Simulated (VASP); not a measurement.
# PbC2: what each functional gives, and what it costs, part 2 of 3

How does the gap of PbC2 depend on the functional? The cell is invented: it takes the structure of a Materials Project entry for CaC2 (space group 139 there), with some of its atoms replaced by other elements, volume scaled by an estimate. It may not be a known or stable phase. LASPH is on for some levels and off for others; the table marks which.

VASP 6.6.1, plane waves and PAW; the level of theory is named at each step.

So far, least gap on mesh and path (eV): step 3 (bands, level PBE, k 5×5×5) 1.81; step 4 (bands, level LDA, k 5×5×5) 1.69; step 5 (bands, level PBEsol, k 5×5×5) 1.72; step 6 (bands, level r2SCAN, k 5×5×5) 2.08; step 7 (bands, level TB-mBJ, k 5×5×5) 2.34. The relaxed cell has a = 4.128, c = 6.755 Å (conventional setting).

## Step 8: Starting orbitals for the hybrid with PBE, k 5×5×5

This step: PBE; plane waves and PAW (Pb_d, C); invented cell (VASP 6.6.1).

A hybrid converges badly from random orbitals, so a cheap semilocal run writes a WAVECAR on the same mesh first.

File INCAR:

```
SYSTEM = PbC2
PREC = Accurate
ENCUT = 520
EDIFF = 1E-05
NELM = 100
ISMEAR = 0
SIGMA = 0.02
LREAL = .FALSE.
ALGO = Normal
GGA = PE
LORBIT = 11
LWAVE = .TRUE.
LCHARG = .FALSE.
KPAR = 4
```

File POSCAR:

```
PbC2
1.0
   -2.0641848795      2.0641848795      3.3773085415
    2.0641848795     -2.0641848795      3.3773085415
    2.0641848795      2.0641848795     -3.3773085415
Pb C
1 2
Direct
    0.0000000000      0.0000000000      0.0000000000
    0.5940435273      0.5940435273      0.0000000000
    0.4059564727      0.4059564727      0.0000000000
```

File KPOINTS:

```
Automatic mesh
0
Gamma
5 5 5
0 0 0
```

Potentials, in the order of the species: Pb_d and C (PBE family, release 64).

Launch:

```
> mpirun -np 4 vasp_std
```

Wall time 3.6 s (4 MPI ranks of Intel Xeon 6975P-C (Granite Rapids), shared host); peak memory 0.79 GiB; 13 s of CPU time.

Numbers from this step:

```
SCF cycles                     : 13
free energy (TOTEN)            : -18.36 eV
Fermi energy                   : 3.727 eV
pressure                       : 0.03608 GPa
valence top at k               : 0, 0, 0
conduction bottom at k         : 0.4, 0, 0
least direct gap at k          : -0.2, 0.2, 0.2
gap on the k-mesh              : 2.172 eV
least direct gap on the k-mesh : 2.618 eV
```

The run ends at a pressure of 0.04 GPa, with forces up to 0.0049 eV/Å.

## Step 9: Bands with HSE06, k 5×5×5

This step: HSE06; plane waves and PAW (Pb_d, C); invented cell (VASP 6.6.1).

HSE06 mixes in a quarter of exact exchange at short range, at far higher cost; in semiconductors this cures much of the gap error, while metals seldom gain.

File INCAR:

```
SYSTEM = PbC2
PREC = Accurate
ENCUT = 520
EDIFF = 1E-06
NELM = 100
ISMEAR = 0
SIGMA = 0.02
LREAL = .FALSE.
ALGO = Normal
LHFCALC = .TRUE.
AEXX = 0.25
GGA = PE
HFSCREEN = 0.2
LASPH = .TRUE.
PRECFOCK = Fast
LORBIT = 11
LWAVE = .FALSE.
LCHARG = .FALSE.
KPAR = 4
```

POSCAR is that of step 8.

KPOINTS is that of step 8.

File KPOINTS_OPT:

```
Line mode
6
Line-mode
Reciprocal
  0.00000000   0.00000000   0.00000000 GAMMA
  0.00000000   0.00000000   0.50000000 X

  0.00000000   0.00000000   0.50000000 X
 -0.18677800   0.18677800   0.50000000 Y

 -0.18677800   0.18677800   0.50000000 Y
 -0.34338900   0.34338900   0.34338900 S

 -0.34338900   0.34338900   0.34338900 S
  0.00000000   0.00000000   0.00000000 GAMMA

  0.00000000   0.00000000   0.00000000 GAMMA
  0.50000000   0.50000000  -0.50000000 Z

  0.50000000   0.50000000  -0.50000000 Z
  0.34338900   0.65661100  -0.34338900 S1

  0.34338900   0.65661100  -0.34338900 S1
  0.00000000   0.50000000   0.00000000 N

  0.00000000   0.50000000   0.00000000 N
  0.25000000   0.25000000   0.25000000 P

  0.25000000   0.25000000   0.25000000 P
  0.50000000   0.50000000  -0.18677800 Y1

  0.50000000   0.50000000  -0.18677800 Y1
  0.50000000   0.50000000  -0.50000000 Z

  0.00000000   0.00000000   0.50000000 X
  0.25000000   0.25000000   0.25000000 P
```

The run starts from files that an earlier step left in the folder.

Launch:

```
> mpirun -np 4 vasp_std
```

Wall time 11 min (4 MPI ranks); peak memory 1.3 GiB.

The electronic bands at the labelled points (eV, zero at the valence-band top; v1 is the highest filled band, c1 the lowest empty one):

```csv
point,v4,v3,v2,v1,c1,c2
Γ,-4.39,-2.62,-2.62,-0.26,4.68,4.92
0.40 of the way,-4.76,-3.00,-2.04,-0.29,3.89,3.95
X,-5.44,-5.01,-3.72,-0.75,3.01,5.77
0.40 of the way,-5.55,-4.94,-3.40,-0.73,3.10,5.43
Y,-6.00,-4.58,-2.29,-0.73,3.59,4.17
0.60 of the way,-6.36,-3.59,-1.68,-1.27,3.98,4.16
S,-6.43,-2.87,-2.08,-1.37,4.19,4.32
0.60 of the way,-4.79,-2.36,-2.35,0.00,3.38,3.87
Γ,-4.39,-2.62,-2.62,-0.26,4.68,4.92
0.60 of the way,-4.70,-3.20,-3.20,-2.13,5.56,5.56
Z,-7.05,-3.48,-3.48,-1.01,6.19,6.46
0.60 of the way,-6.81,-3.24,-2.88,-1.15,5.16,5.18
S1,-6.43,-2.87,-2.08,-1.37,4.19,4.32
0.60 of the way,-5.12,-2.45,-2.45,-1.14,3.00,4.14
N,-4.05,-3.48,-2.31,-0.75,2.50,3.80
0.40 of the way,-4.04,-3.68,-2.78,-1.98,3.50,4.33
P,-4.44,-4.44,-3.48,-2.91,4.29,4.29
0.40 of the way,-4.71,-4.58,-3.70,-1.78,3.60,5.11
Y1,-6.00,-4.58,-2.29,-0.73,3.59,4.17
0.40 of the way,-6.61,-4.00,-1.84,-1.25,4.54,4.60
Z,-7.05,-3.48,-3.48,-1.01,6.19,6.46
jump to X,-5.44,-5.01,-3.72,-0.75,3.01,5.77
0.60 of the way,-4.79,-4.47,-4.04,-1.85,3.54,5.12
P,-4.44,-4.44,-3.48,-2.91,4.29,4.29
```

Of the projections kept (Pb, C), the largest for each band there; the rest of the weight can lie on other orbitals:

```csv
point,v4,v3,v2,v1,c1,c2
Γ,C 0.97,C 0.90,C 0.90,C 0.64,Pb 0.95,C 0.90
X,C 0.90,C 0.72,C 0.78,C 0.81,C 0.81,Pb 0.78
Y,C 0.86,C 0.74,C 0.85,C 0.78,C 0.74,Pb 0.78
S,C 0.84,C 0.89,C 0.60,C 0.93,Pb 0.62,C 0.65
Γ,C 0.97,C 0.90,C 0.90,C 0.64,Pb 0.95,C 0.90
Z,C 0.82,C 0.84,C 0.84,C 0.96,Pb 0.50,Pb 1.00
```

The gap is 2.50 eV, indirect. Against PBE that is +0.69 eV; this run took 50 times the core time, on fewer points of the path.

## Step 10: Bands with BLYP, k 5×5×5

This step: BLYP; plane waves and PAW (Pb_d, C); invented cell (VASP 6.6.1).

BLYP comes from molecular chemistry and underbinds dense solids.

File INCAR:

```
SYSTEM = PbC2
PREC = Accurate
ENCUT = 520
EDIFF = 1E-06
NELM = 100
ISMEAR = 0
SIGMA = 0.02
LREAL = .FALSE.
ALGO = Normal
GGA = B5
ALDAX = 1
AGGAX = 1
AGGAC = 1
ALDAC = 0
LORBIT = 11
LWAVE = .FALSE.
LCHARG = .FALSE.
KPAR = 4
```

POSCAR is that of step 9.

KPOINTS is that of step 9.

KPOINTS_OPT: that of step 9 with these lines changed.

```diff
@@ -1,3 +1,3 @@
 Line mode
-6
+16
 Line-mode
```

Launch:

```
> mpirun -np 4 vasp_std
```

Elapsed: 18 s, on 4 MPI ranks; peak memory 0.85 GiB; 71 s of CPU time.

At this level the cell is under a pressure of 2.3 GPa, so at these settings it is away from equilibrium.

Electronic bands along the path, in eV, zero at the valence-band top; v1 is the highest filled band, c1 the lowest empty one:

```csv
point,v4,v3,v2,v1,c1,c2
Γ,-3.67,-2.24,-2.24,-0.16,3.88,4.02
0.47 of the way,-4.09,-2.68,-1.71,-0.43,3.12,3.17
X,-4.61,-4.38,-3.24,-0.52,2.45,4.82
0.53 of the way,-4.78,-4.27,-2.76,-0.50,2.57,4.23
Y,-5.11,-4.00,-1.93,-0.55,2.89,3.38
0.53 of the way,-5.41,-3.27,-1.41,-0.94,3.20,3.33
S,-5.50,-2.46,-1.89,-1.00,3.46,3.50
0.47 of the way,-4.31,-1.90,-1.77,-0.10,2.54,2.56
Γ,-3.67,-2.24,-2.24,-0.16,3.88,4.02
0.47 of the way,-3.39,-2.61,-2.61,-2.06,4.26,4.26
Z,-6.05,-3.02,-3.02,-0.68,5.29,5.68
0.53 of the way,-5.89,-2.84,-2.64,-0.77,4.40,4.55
S1,-5.50,-2.46,-1.89,-1.00,3.46,3.50
0.53 of the way,-4.54,-2.11,-1.82,-1.16,2.51,3.32
N,-3.41,-2.93,-1.94,-0.72,1.92,3.02
0.47 of the way,-3.41,-3.25,-2.37,-2.09,2.99,3.55
P,-3.87,-3.87,-3.02,-2.39,3.52,3.52
0.47 of the way,-4.14,-4.09,-3.08,-1.26,2.86,4.32
Y1,-5.11,-4.00,-1.93,-0.55,2.89,3.38
0.47 of the way,-5.74,-3.40,-1.81,-0.87,3.94,3.98
Z,-6.05,-3.02,-3.02,-0.68,5.29,5.68
jump to X,-4.61,-4.38,-3.24,-0.52,2.45,4.82
0.47 of the way,-4.26,-4.11,-3.42,-1.15,2.73,4.44
P,-3.87,-3.87,-3.02,-2.39,3.52,3.52
```

Of the projections kept (Pb, C), the largest for each band there; the rest of the weight can lie on other orbitals:

```csv
point,v4,v3,v2,v1,c1,c2
Γ,C 0.97,C 0.90,C 0.90,C 0.70,Pb 0.95,C 0.91
X,C 0.89,C 0.70,C 0.77,C 0.85,C 0.84,Pb 0.62
Y,C 0.85,C 0.73,C 0.84,C 0.83,C 0.76,Pb 0.78
S,C 0.83,C 0.89,C 0.63,C 0.94,Pb 0.61,C 0.67
Γ,C 0.97,C 0.90,C 0.90,C 0.70,Pb 0.95,C 0.91
Z,C 0.80,C 0.83,C 0.83,C 0.96,Pb 0.51,Pb 0.73
```

The gap is 1.92 eV, indirect. Against PBE that is +0.11 eV; this run took 1.4 times the core time.

## Step 11: Bands with TPSS, k 5×5×5

This step: TPSS; plane waves and PAW (Pb_d, C); invented cell (VASP 6.6.1).

TPSS is an older meta-GGA.

INCAR: that of step 10 with these lines changed.

```diff
@@ -9,7 +9,4 @@
 ALGO = Normal
-GGA = B5
-ALDAX = 1
-AGGAX = 1
-AGGAC = 1
-ALDAC = 0
+METAGGA = TPSS
+LASPH = .TRUE.
 LORBIT = 11
```

POSCAR is that of step 10.

KPOINTS is that of step 10.

KPOINTS_OPT is that of step 10.

Launch:

```
> mpirun -np 4 vasp_std
```

Wall time 49 s (4 MPI ranks); peak memory 0.89 GiB.

Electronic bands along the path, in eV, zero at the valence-band top; v1 is the highest filled band, c1 the lowest empty one:

```csv
point,v4,v3,v2,v1,c1,c2
Γ,-3.99,-2.35,-2.35,-0.19,4.01,4.01
0.47 of the way,-4.41,-2.81,-1.82,-0.43,3.02,3.16
X,-4.94,-4.60,-3.39,-0.54,2.24,4.94
0.53 of the way,-5.10,-4.48,-2.88,-0.52,2.39,4.32
Y,-5.45,-4.20,-2.03,-0.56,2.78,3.45
0.53 of the way,-5.76,-3.42,-1.50,-0.97,3.24,3.27
S,-5.85,-2.59,-1.97,-1.06,3.45,3.47
0.47 of the way,-4.63,-2.02,-1.87,-0.09,2.49,2.52
Γ,-3.99,-2.35,-2.35,-0.19,4.01,4.01
0.47 of the way,-3.59,-2.73,-2.73,-2.17,4.31,4.31
Z,-6.42,-3.15,-3.15,-0.72,5.31,5.68
0.53 of the way,-6.25,-2.97,-2.75,-0.82,4.40,4.53
S1,-5.85,-2.59,-1.97,-1.06,3.45,3.47
0.53 of the way,-4.83,-2.24,-1.92,-1.22,2.47,3.32
N,-3.69,-3.05,-2.07,-0.75,1.86,3.10
0.47 of the way,-3.68,-3.41,-2.49,-2.16,2.94,3.56
P,-4.06,-4.06,-3.22,-2.48,3.43,3.43
0.47 of the way,-4.35,-4.34,-3.22,-1.32,2.72,4.32
Y1,-5.45,-4.20,-2.03,-0.56,2.78,3.45
0.47 of the way,-6.09,-3.56,-1.89,-0.91,3.91,4.09
Z,-6.42,-3.15,-3.15,-0.72,5.31,5.68
jump to X,-4.94,-4.60,-3.39,-0.54,2.24,4.94
0.47 of the way,-4.47,-4.37,-3.58,-1.21,2.55,4.45
P,-4.06,-4.06,-3.22,-2.48,3.43,3.43
```

Of the projections kept (Pb, C), the largest for each band there; the rest of the weight can lie on other orbitals:

```csv
point,v4,v3,v2,v1,c1,c2
Γ,C 0.97,C 0.91,C 0.91,C 0.68,C 0.91,C 0.91
X,C 0.90,C 0.71,C 0.78,C 0.84,C 0.82,Pb 0.60
Y,C 0.87,C 0.74,C 0.84,C 0.81,C 0.77,Pb 0.77
S,C 0.84,C 0.89,C 0.62,C 0.93,Pb 0.59,C 0.69
Γ,C 0.97,C 0.91,C 0.91,C 0.68,C 0.91,C 0.91
Z,C 0.82,C 0.84,C 0.84,C 0.96,C 0.51,Pb 1.00
```

The gap is 1.86 eV, indirect. Against PBE that is +0.05 eV; this run took 3.8 times the core time.

## Step 12: Dielectric constant for the exchange share

This step: PBE; plane waves and PAW (Pb_d, C); invented cell (VASP 6.6.1).

The share of exact exchange of the next level is the inverse of the dielectric constant, which this PBE response run supplies.

File INCAR:

```
SYSTEM = PbC2
PREC = Accurate
ENCUT = 520
EDIFF = 1E-08
NELM = 100
ISMEAR = 0
SIGMA = 0.01
LREAL = .FALSE.
ALGO = Normal
GGA = PE
LORBIT = 11
LWAVE = .FALSE.
LCHARG = .FALSE.
KPAR = 4
LEPSILON = .TRUE.
```

POSCAR is that of step 11.

File KPOINTS:

```
Automatic mesh
0
Gamma
10 10 10
0 0 0
```

Launch:

```
> mpirun -np 4 vasp_std
```

It took 2.4 min on 4 MPI ranks; peak memory 2.2 GiB.

Energies printed during the response cycles are not total energies of the cell.

This step gave:

```yaml
irreducible_k_points: 102
fermi_energy: 3.799 eV
pressure: 0.03658 GPa
valence_top_at_k: -0.1, 0.1, 0.1
conduction_bottom_at_k: 0.5, 0, 0
least_direct_gap_at_k: -0.2, 0.2, 0.2
gap_on_the_k_mesh: 1.832 eV
least_direct_gap_on_the_k_mesh: 2.617 eV
```

Electronic dielectric tensor with local fields:

```
6.88 0.00 0.00
0.00 6.88 0.00
0.00 0.00 7.63
```

Born effective charge (e), principal values of the symmetric part by kind of site:

```csv
atom,atoms with these values,low,middle,high,mean
Pb1,1,3.47,3.47,3.74,3.56
C2,2,-1.87,-1.73,-1.73,-1.78
```

In full for C2:

```
-1.73  0.00  0.00
 0.00 -1.73  0.00
 0.00  0.00 -1.87
```

The Born charges sum to zero; the printed set may have that rule imposed, so this is no test.

## Step 13: Bands with r2SCAN-EpsX, k 5×5×5

This step: r2SCAN-EpsX, exact-exchange share 1/7.131; plane waves and PAW (Pb_d, C); invented cell (VASP 6.6.1).

Here the share of exact exchange is set to the inverse of the computed dielectric constant, since screening weakens exchange.

File INCAR:

```
SYSTEM = PbC2
PREC = Accurate
ENCUT = 520
EDIFF = 1E-06
NELM = 100
ISMEAR = 0
SIGMA = 0.02
LREAL = .FALSE.
ALGO = Normal
LHFCALC = .TRUE.
AEXX = 0.14
METAGGA = R2SCAN
LASPH = .TRUE.
PRECFOCK = Fast
HFRCUT = -1
LORBIT = 11
LWAVE = .FALSE.
LCHARG = .FALSE.
KPAR = 4
```

POSCAR is that of step 12.

File KPOINTS:

```
Automatic mesh
0
Gamma
5 5 5
0 0 0
```

KPOINTS_OPT: that of step 11 with these lines changed.

```diff
@@ -1,3 +1,3 @@
 Line mode
-16
+6
 Line-mode
```

Launch:

```
> mpirun -np 4 vasp_std
```

Run time: 10 min. Hardware: 4 MPI ranks; peak memory 1 GiB.

The electronic bands at the labelled points (eV, zero at the valence-band top; v1 is the highest filled band, c1 the lowest empty one):

```csv
point,v4,v3,v2,v1,c1,c2
Γ,-4.42,-2.59,-2.59,-0.25,4.95,5.10
0.40 of the way,-4.77,-2.96,-2.00,-0.29,4.17,4.17
X,-5.43,-4.94,-3.66,-0.71,3.20,6.05
0.40 of the way,-5.54,-4.87,-3.35,-0.69,3.29,5.71
Y,-5.98,-4.52,-2.24,-0.69,3.78,4.45
0.60 of the way,-6.33,-3.55,-1.65,-1.20,4.26,4.36
S,-6.40,-2.83,-2.08,-1.29,4.47,4.52
0.60 of the way,-4.81,-2.31,-2.30,0.00,3.58,4.14
Γ,-4.42,-2.59,-2.59,-0.25,4.95,5.10
0.60 of the way,-4.71,-3.16,-3.16,-2.08,5.76,5.76
Z,-7.00,-3.44,-3.44,-0.95,6.46,6.80
0.60 of the way,-6.77,-3.20,-2.86,-1.07,5.37,5.47
S1,-6.40,-2.83,-2.08,-1.29,4.47,4.52
0.60 of the way,-5.10,-2.41,-2.38,-1.14,3.26,4.35
N,-4.07,-3.39,-2.27,-0.77,2.76,4.05
0.40 of the way,-4.05,-3.60,-2.73,-1.99,3.75,4.56
P,-4.37,-4.37,-3.52,-2.82,4.49,4.49
0.40 of the way,-4.65,-4.58,-3.65,-1.74,3.79,5.34
Y1,-5.98,-4.52,-2.24,-0.69,3.78,4.45
0.40 of the way,-6.57,-3.95,-1.83,-1.17,4.79,4.82
Z,-7.00,-3.44,-3.44,-0.95,6.46,6.80
jump to X,-5.43,-4.94,-3.66,-0.71,3.20,6.05
0.60 of the way,-4.72,-4.47,-3.98,-1.80,3.73,5.35
P,-4.37,-4.37,-3.52,-2.82,4.49,4.49
```

Of the projections kept (Pb, C), the largest for each band there; the rest of the weight can lie on other orbitals:

```csv
point,v4,v3,v2,v1,c1,c2
Γ,C 0.97,C 0.90,C 0.90,C 0.66,Pb 0.95,C 0.90
X,C 0.90,C 0.71,C 0.78,C 0.82,C 0.82,Pb 0.78
Y,C 0.87,C 0.74,C 0.85,C 0.79,C 0.75,Pb 0.79
S,C 0.84,C 0.89,C 0.61,C 0.93,Pb 0.62,C 0.66
Γ,C 0.97,C 0.90,C 0.90,C 0.66,Pb 0.95,C 0.90
Z,C 0.82,C 0.84,C 0.84,C 0.96,Pb 0.51,Pb 1.00
```

The gap is 2.76 eV, indirect. Against PBE that is +0.96 eV; this run took 49 times the core time, on fewer points of the path.

## Step 14: Bands with r2SCAN50, k 5×5×5

This step: r2SCAN50; plane waves and PAW (Pb_d, C); invented cell (VASP 6.6.1).

r2SCAN50 takes half of its exchange as exact exchange. A prediction first. If the gap is linear in the share of exact exchange, r2SCAN (2.08 eV at 0) and r2SCAN-EpsX (2.76 eV at 0.140) give a slope of 4.88 eV per unit share, so a share of 0.500 should give 4.52 eV.

INCAR: that of step 13 with these lines changed.

```diff
@@ -10,3 +10,3 @@
 LHFCALC = .TRUE.
-AEXX = 0.14
+AEXX = 0.5
 METAGGA = R2SCAN
```

POSCAR is that of step 13.

KPOINTS is that of step 13.

KPOINTS_OPT is that of step 13.

Launch:

```
> mpirun -np 4 vasp_std
```

Run time: 12 min. Hardware: 4 MPI ranks; peak memory 1 GiB; 46 min of CPU time.

Electronic bands along the path, in eV, zero at the valence-band top; v1 is the highest filled band, c1 the lowest empty one:

```csv
point,v4,v3,v2,v1,c1,c2
Γ,-5.22,-2.92,-2.92,-0.46,6.97,7.46
0.40 of the way,-5.62,-3.34,-2.38,-0.37,6.12,6.29
X,-6.37,-5.60,-4.14,-1.15,5.22,8.21
0.40 of the way,-6.48,-5.52,-3.80,-1.10,5.33,7.98
Y,-6.98,-5.13,-2.66,-0.97,5.89,6.48
0.60 of the way,-7.37,-4.00,-2.02,-1.51,6.22,6.54
S,-7.45,-3.19,-2.22,-1.88,6.48,6.71
0.60 of the way,-5.66,-2.76,-2.60,0.00,5.65,6.10
Γ,-5.22,-2.92,-2.92,-0.46,6.97,7.46
0.60 of the way,-5.29,-3.57,-3.57,-2.75,8.17,8.17
Z,-7.80,-3.89,-3.89,-1.54,8.63,8.65
0.60 of the way,-7.87,-3.61,-3.17,-1.67,7.55,7.63
S1,-7.45,-3.19,-2.22,-1.88,6.48,6.71
0.60 of the way,-5.96,-3.03,-2.71,-1.10,5.12,6.45
N,-4.76,-4.18,-2.55,-0.67,4.58,6.08
0.40 of the way,-4.73,-4.28,-3.23,-2.09,5.77,6.73
P,-4.95,-4.95,-4.03,-3.58,6.70,6.70
0.40 of the way,-5.34,-5.27,-4.15,-2.23,5.90,7.64
Y1,-6.98,-5.13,-2.66,-0.97,5.89,6.48
0.40 of the way,-7.64,-4.47,-2.00,-1.74,6.86,7.02
Z,-7.80,-3.89,-3.89,-1.54,8.63,8.66
jump to X,-6.37,-5.60,-4.14,-1.15,5.22,8.21
0.60 of the way,-5.35,-5.22,-4.50,-2.34,5.83,7.65
P,-4.95,-4.95,-4.03,-3.58,6.70,6.70
```

Of the projections kept (Pb, C), the largest for each band there; the rest of the weight can lie on other orbitals:

```csv
point,v4,v3,v2,v1,c1,c2
Γ,C 0.97,C 0.91,C 0.91,C 0.60,Pb 0.95,C 0.88
X,C 0.91,C 0.73,C 0.79,C 0.78,C 0.79,Pb 0.78
Y,C 0.88,C 0.76,C 0.88,C 0.74,C 0.72,Pb 0.80
S,C 0.86,C 0.90,C 0.58,C 0.94,Pb 0.63,C 0.63
Γ,C 0.97,C 0.91,C 0.91,C 0.60,Pb 0.95,C 0.88
Z,Pb 0.94,C 0.84,C 0.84,C 0.96,Pb 1.00,Pb 0.50
```

The gap is 4.58 eV, indirect. Against PBE that is +2.77 eV; this run took 54 times the core time, on fewer points of the path. The straight line predicted 4.52 eV, which is -0.06 eV off.

(Part 2 of 3 ends here.)

[Lines on the potential files, build, host, timing and source positions are cut from VASP's logs without a mark.]

[Logs are printed without paths, hosts, clocks, repeated set-up lines and the standing remarks that a program may print on its own settings, such as how far it seeks lower states.]

[Hosts, paths, dates, database ids (printed as entryN), source tags and the programs' standing remarks are cut or masked in the printed files.]

[A measured line is paired with the nearest computed mode of its activity, which favours agreement.]

[In band tables of VASP the shares of atoms and orbitals are scaled to a sum of 1 inside the atoms' spheres.]
